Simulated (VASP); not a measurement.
**SnAu5: molecular dynamics**

What do the atoms of SnAu5 do when heated? The start is a cell from a database of measured crystal structures.

Main program and level: VASP 6.6.1; PBEsol; plane waves and PAW (Au, Sn).

Report form: the programs' logs are mostly left out.

**1. Starting point**

It takes space group R32 (No. 155, trigonal). The conventional cell has a = 5.092 Å, b = 5.092 Å, c = 14.333 Å, α = 90.00°, β = 90.00°, γ = 120.00°. Au has 10 Au at 2.88 to 2.97 Å and 2 Sn at 2.94 Å nearest. Nearest to Au lie 9 Au at 2.91 to 2.94 Å and 3 Sn at 2.94 Å. Nearest to Sn lie 12 Au at 2.94 Å. Farther neighbours are not listed.

**2. Relax the host**

First cell and atoms are relaxed at a raised cutoff, so that later runs start from this functional's own cell.

Input file INCAR:

```
SYSTEM = SnAu5
PREC = Accurate
ENCUT = 350
EDIFF = 1E-06
NELM = 120
ISMEAR = 1
SIGMA = 0.15
LREAL = .FALSE.
ALGO = Normal
GGA = PS
NBANDS = 36
LORBIT = 11
LWAVE = .FALSE.
LCHARG = .FALSE.
KPAR = 4
IBRION = 2
NSW = 40
ISIF = 3
EDIFFG = -0.02
POTIM = 0.4
```

Input file POSCAR:

```
SnAu5
1.0
    2.5460000000      1.4699337854      4.7776666667
   -2.5460000000      1.4699337854      4.7776666667
    0.0000000000     -2.9398675707      4.7776666667
Au Sn
5 1
Direct
    0.1736500000      0.8263500000      0.5000000000
    0.8263500000      0.5000000000      0.1736500000
    0.5000000000      0.1736500000      0.8263500000
    0.3307000000      0.3307000000      0.3307000000
    0.6693000000      0.6693000000      0.6693000000
    0.0000000000      0.0000000000      0.0000000000
```

Input file KPOINTS:

```
Automatic mesh
0
Gamma
6 6 6
0 0 0
```

Potentials, in the order of the species: Au and Sn (PBE family, release 64).

On the command line:

```bash
mpirun -np 4 vasp_std
```

Elapsed: 2.1 min, on 4 MPI ranks of AMD EPYC 9R45, shared host; peak memory 0.88 GiB; 8.6 min of CPU time.

This run has no spin polarisation. Its electron count is odd, so without a moment it is a metal by construction. The k-mesh is coarse for a metal. The PAW data sets were made with PBE, which is usual practice but a small mismatch for other functionals. The data set Sn keeps the semicore shell frozen, which is cheaper and a little less accurate. The run keeps the 6 symmetry operations of its start, so it cannot find a distortion of lower symmetry.

Step by step:

```csv
step,energy less that of the first step (eV),largest force (eV/Å),pressure (GPa),volume (Å³)
1,0.0000,0.0561,-0.59,107.28
2,-0.0026,0.0338,0.54,106.46
3,-0.0026,0.0354,0.47,106.52
4,-0.0057,0.0095,0.43,106.54
5,-0.0146,0.0977,0.39,106.61
6,-0.0071,0.2746,0.87,106.67
7,-0.0182,0.1529,0.46,106.64
8,-0.0220,0.1498,-0.03,107.04
9,-0.0228,0.1486,-0.25,107.24
10,-0.0222,0.1459,-0.70,107.65
11,-0.0229,0.1481,-0.36,107.35
12,-0.0252,0.1121,-0.03,107.15
13,-0.0261,0.0704,0.34,106.93
14,-0.0271,0.0338,-0.06,107.23
15,-0.0272,0.0375,-0.16,107.30
16,-0.0275,0.0446,-0.01,107.19
17,-0.0276,0.0505,0.11,107.10
18,-0.0279,0.0402,-0.03,107.19
19,-0.0279,0.0333,-0.12,107.25
20,-0.0281,0.0148,0.02,107.15
```

```csv
"conventional cell, symmetrised",before,after,change
a (Å),5.092,5.180,+1.7 %
b (Å),5.092,5.180,+1.7 %
c (Å),14.333,13.835,-3.5 %
volume (Å³/atom),17.88,17.86,-0.1 %
```

The atoms that moved most (Å, as changes of fractional coordinates times the final cell):

```csv
atom,dx,dy,dz,length
Au4,0.000,0.000,-0.014,0.014
Au5,0.000,0.000,0.014,0.014
Au1,0.011,0.000,0.000,0.011
Au2,-0.006,-0.010,0.000,0.011
Au3,-0.006,0.010,0.000,0.011
```

Final coordinates:

```xyz
6
Lattice="2.5898 1.4952 4.6117 -2.5898 1.4952 4.6117 0.0000 -2.9905 4.6117" Properties=species:S:1:pos:R:3 pbc="T T T"
Au   -1.6790    0.0000    6.9175
Au    0.8395    1.4541    6.9175
Au    0.8395   -1.4541    6.9175
Au    0.0000    0.0000    4.5615
Au    0.0000    0.0000    9.2736
Sn    0.0000    0.0000    0.0000
```

Numbers from this step:

```yaml
electronic_cycles: 124
electrons: 59
free_energy_toten: -24.21 eV
energy_at_zero_smearing: -24.21 eV
fermi_energy: 9.041 eV
metallic: yes
```

The run ended after 20 ionic steps, 0.028 eV below its first step, once forces and stress met EDIFFG = -0.02.

**3. Molecular dynamics**

System of this step: SnAu5. It takes space group R32 (No. 155, trigonal). Conventional cell: a = 5.180 Å, b = 5.180 Å, c = 13.835 Å, α = 90.00°, β = 90.00°, γ = 120.00°. Nearest to Au lie 10 Au at 2.86 to 3.03 Å and 2 Sn at 2.90 Å. Nearest to Au lie 9 Au at 2.86 to 2.99 Å and 3 Sn at 2.99 Å. Sn has 12 Au at 2.90 to 2.99 Å nearest. Farther neighbours are not listed.

Few k-points, a looser threshold and, at fixed cell, a modest cutoff make many steps affordable, at some cost in the accuracy of forces and more in that of pressure. The electronic smearing is set to the highest ionic temperature of the stage, and to no less than 300 K.

Input file INCAR:

```
SYSTEM = SnAu5
PREC = Normal
ENCUT = 220
EDIFF = 1E-04
NELM = 120
ISMEAR = -1
SIGMA = 0.1379
LREAL = Auto
ALGO = VeryFast
GGA = PS
NBANDS = 146
LWAVE = .FALSE.
LCHARG = .FALSE.
NCORE = 4
IBRION = 0
NSW = 150
POTIM = 2
TEBEG = 1600
TEEND = 1600
ISYM = 0
ISIF = 2
NELMIN = 4
MAXMIX = 40
NBLOCK = 1
RANDOM_SEED = 453228 0 0
NWRITE = 1
MDALGO = 5
CSVR_PERIOD = 20
```

Input file POSCAR:

```
SnAu5
1.0
   -5.1796211168     -2.9904556461      4.6116992793
    5.1796211168     -2.9904556461      4.6116992793
    0.0000000000      5.9809112923      4.6116992793
Au Sn
20 4
Direct
    0.6620787795      0.3379212205      0.5000000000
    0.1620787795      0.8379212205      0.5000000000
    0.1620787795      0.3379212205      0.0000000000
    0.6620787795      0.8379212205      0.0000000000
    0.3379212205      0.5000000000      0.6620787795
    0.8379212205      0.0000000000      0.6620787795
    0.8379212205      0.5000000000      0.1620787795
    0.3379212205      0.0000000000      0.1620787795
    0.5000000000      0.6620787795      0.3379212205
    0.0000000000      0.1620787795      0.3379212205
    0.0000000000      0.6620787795      0.8379212205
    0.5000000000      0.1620787795      0.8379212205
    0.3297042230      0.3297042230      0.3297042230
    0.8297042230      0.8297042230      0.3297042230
    0.8297042230      0.3297042230      0.8297042230
    0.3297042230      0.8297042230      0.8297042230
    0.6702957770      0.6702957770      0.6702957770
    0.1702957770      0.1702957770      0.6702957770
    0.1702957770      0.6702957770      0.1702957770
    0.6702957770      0.1702957770      0.1702957770
    0.0000000000      0.0000000000      0.0000000000
    0.5000000000      0.5000000000      0.0000000000
    0.5000000000      0.0000000000      0.5000000000
    0.0000000000      0.5000000000      0.5000000000
```

Input file KPOINTS:

```
Automatic mesh
0
Gamma
2 2 2
0 0 0
```

On the command line:

```bash
mpirun -np 4 vasp_std
```

Run time: 9.8 min. Hardware: 4 MPI ranks; peak memory 0.61 GiB; 39 min of CPU time.

Rows from the run:

```csv
time (fs),T (K),potential (meV/atom)
2.0,1560,0.0
22.0,1732,17.1
42.0,1235,67.2
62.0,1563,124.2
82.0,1712,172.4
102.0,1495,190.9
122.0,1830,205.5
142.0,1171,243.0
160.0,1297,264.3
180.0,1720,232.8
200.0,1835,219.4
220.0,1560,246.8
240.0,1731,266.9
260.0,1998,260.0
280.0,2159,230.4
300.0,2138,233.3
```

Mean square displacement at the end: Au 0.34 Å², Sn 0.15 Å².

Positions (Å) and forces (eV/Å) at 300.0 fs:

```xyz
24
Lattice="-5.180 -2.990 4.612 5.180 -2.990 4.612 0.000 5.981 4.612" Properties=species:S:1:pos:R:3:forces:R:3 pbc="T T T"
Au   -1.479   -0.006    7.000   -1.986    1.036   -0.781
Au    3.603    0.806    6.654   -0.751    0.201    0.690
Au    1.120    3.975    6.435    1.634   -1.844    2.184
Au    1.260    1.429   11.356   -0.700    0.048    0.918
Au    0.904    1.077    6.753    0.673    0.400    0.272
Au   -4.021    1.369    7.098    0.516    0.479    0.253
Au   -2.231   -2.942    6.974   -0.112   -0.610   -0.557
Au    3.145   -2.472    6.836   -0.883    0.327   -1.032
Au    0.155   -1.886    7.227    2.456   -1.194   -1.438
Au    0.546    1.202    2.408    1.072    0.897   -2.117
Au   -1.121    0.632   12.035   -1.128   -0.476    0.074
Au   -1.377    2.928    6.683   -0.563   -0.874    1.886
Au   -0.516   -0.194    4.179    2.103   -0.952    2.108
Au    0.123   -3.190    9.516   -2.832   -0.719   -0.051
Au   -1.999    1.605    9.170   -0.149    0.361    0.081
Au    2.909    1.626    9.459   -0.452    0.793   -2.534
Au   -0.033   -0.396    9.431   -0.073    1.575    0.764
Au   -0.336    2.802    4.268    0.415   -0.345    0.121
Au    2.083   -1.125    4.848    1.429    1.382   -0.077
Au   -2.786   -1.138    4.640    0.732   -4.189    0.530
Sn    0.218    5.526    4.825   -0.063    2.550   -1.602
Sn    0.305   -2.816    4.544   -1.407   -1.999   -0.320
Sn    2.377   -1.604    9.236    0.375    2.523    0.188
Sn   -2.811   -1.306    9.053   -0.311    0.648    0.479
```

Numbers from this step:

| Property | Result |
| --- | --- |
| electronic cycles | 619 |
| electrons | 236 |
| mean temperature over the second half | 1787 K |
| mean potential energy over the second half | -3.757 eV/atom |

Second half of the stage. Table of pair distribution g(r) by r; read off at these points:

```csv
r (Å),Au-Au,Au-Sn,Sn-Sn
0.04,0,0,0
0.30,0,0,0
0.64,0,0,0
0.90,0,0,0
1.16,0,0,0
1.41,0,0,0
1.76,0,0,0
2.01,0,0,0
2.27,0.03,0,0
2.61,2.81,2.55,0
2.87,1.89,2.17,0
2.96,2.27,3.02,0
3.13,1.3,2.22,0
3.39,0.69,1.61,0
3.73,0.467,0.593,0
3.99,0.432,0.733,0
4.24,0.701,0.444,0.727
4.59,0.891,0.554,0.249
4.84,1.26,1.12,2.01
5.01,1.57,1.38,0.989
5.10,1.12,1.13,3.82
5.36,1.38,1.33,5.25
5.44,1.62,1.22,3.14
5.70,1.18,0.842,3.67
5.96,0.77,0.941,1.29
```

From every step, with the plain mean of all displacements taken off; figures from the saved frames alone differ a little. Table of mean square displacement by time:

```csv
time (fs),Au (Å²),Sn (Å²)
10,0.002,0.0018
20,0.0077,0.0067
30,0.0172,0.0146
40,0.0301,0.0246
50,0.0444,0.0346
60,0.0622,0.0456
70,0.0855,0.0588
80,0.11,0.073
90,0.136,0.0904
100,0.160,0.110
110,0.182,0.135
120,0.207,0.170
130,0.230,0.205
140,0.249,0.236
150,0.266,0.262
160,0.280,0.277
170,0.292,0.280
180,0.303,0.271
190,0.314,0.252
200,0.327,0.226
210,0.337,0.200
220,0.346,0.172
230,0.353,0.144
240,0.358,0.123
250,0.360,0.113
260,0.357,0.113
270,0.353,0.119
280,0.349,0.131
290,0.345,0.142
```

**4. Molecular dynamics, bad settings**

Input file INCAR:

```
SYSTEM = SnAu5
PREC = Normal
ENCUT = 220
EDIFF = 0.1
NELM = 60
ISMEAR = -1
SIGMA = 0.1379
LREAL = Auto
ALGO = Fast
GGA = PS
NBANDS = 146
LWAVE = .FALSE.
LCHARG = .FALSE.
NCORE = 4
IBRION = 0
NSW = 30
POTIM = 2
TEBEG = 600
MDALGO = 1
ANDERSEN_PROB = 0
ISYM = 0
NWRITE = 1
NELMIN = 2
```

POSCAR is that of step 3.

KPOINTS is that of step 3.

On the command line:

```bash
mpirun -np 4 vasp_std
```

Elapsed: 59 s, on 4 MPI ranks; peak memory 0.6 GiB; 3.8 min of CPU time.

The fault in the input: electronic steps stopped far too early. The run ended without an error.

**5. Outcome**

- stage 1 (csvr, 1600 to 1600 K): mean temperature over the second half 1787 K

What this shows: Over the second half of the last stage the temperature averages 1787 K, against a target of 1600 K at its end. The stage lasts 298 fs, and over its second half the mean square displacements average 0.33 Å² for Au and 0.19 Å² for Sn. The run is short and the cell small, so averages carry sampling noise and a crystal can overheat past its melting point. Pair distances beyond half the cell's width count periodic images.

[Lines on the potential files, build, host, timing and source positions are cut from VASP's logs without a mark.]

[Logs are printed without paths, hosts, clocks, repeated set-up lines and the standing remarks that a program may print on its own settings, such as how far it seeks lower states.]

[Hosts, paths, dates, database ids (printed as entryN), source tags and the programs' standing remarks are cut or masked in the printed files.]

[Runs that stopped without an error message from VASP are left out.]
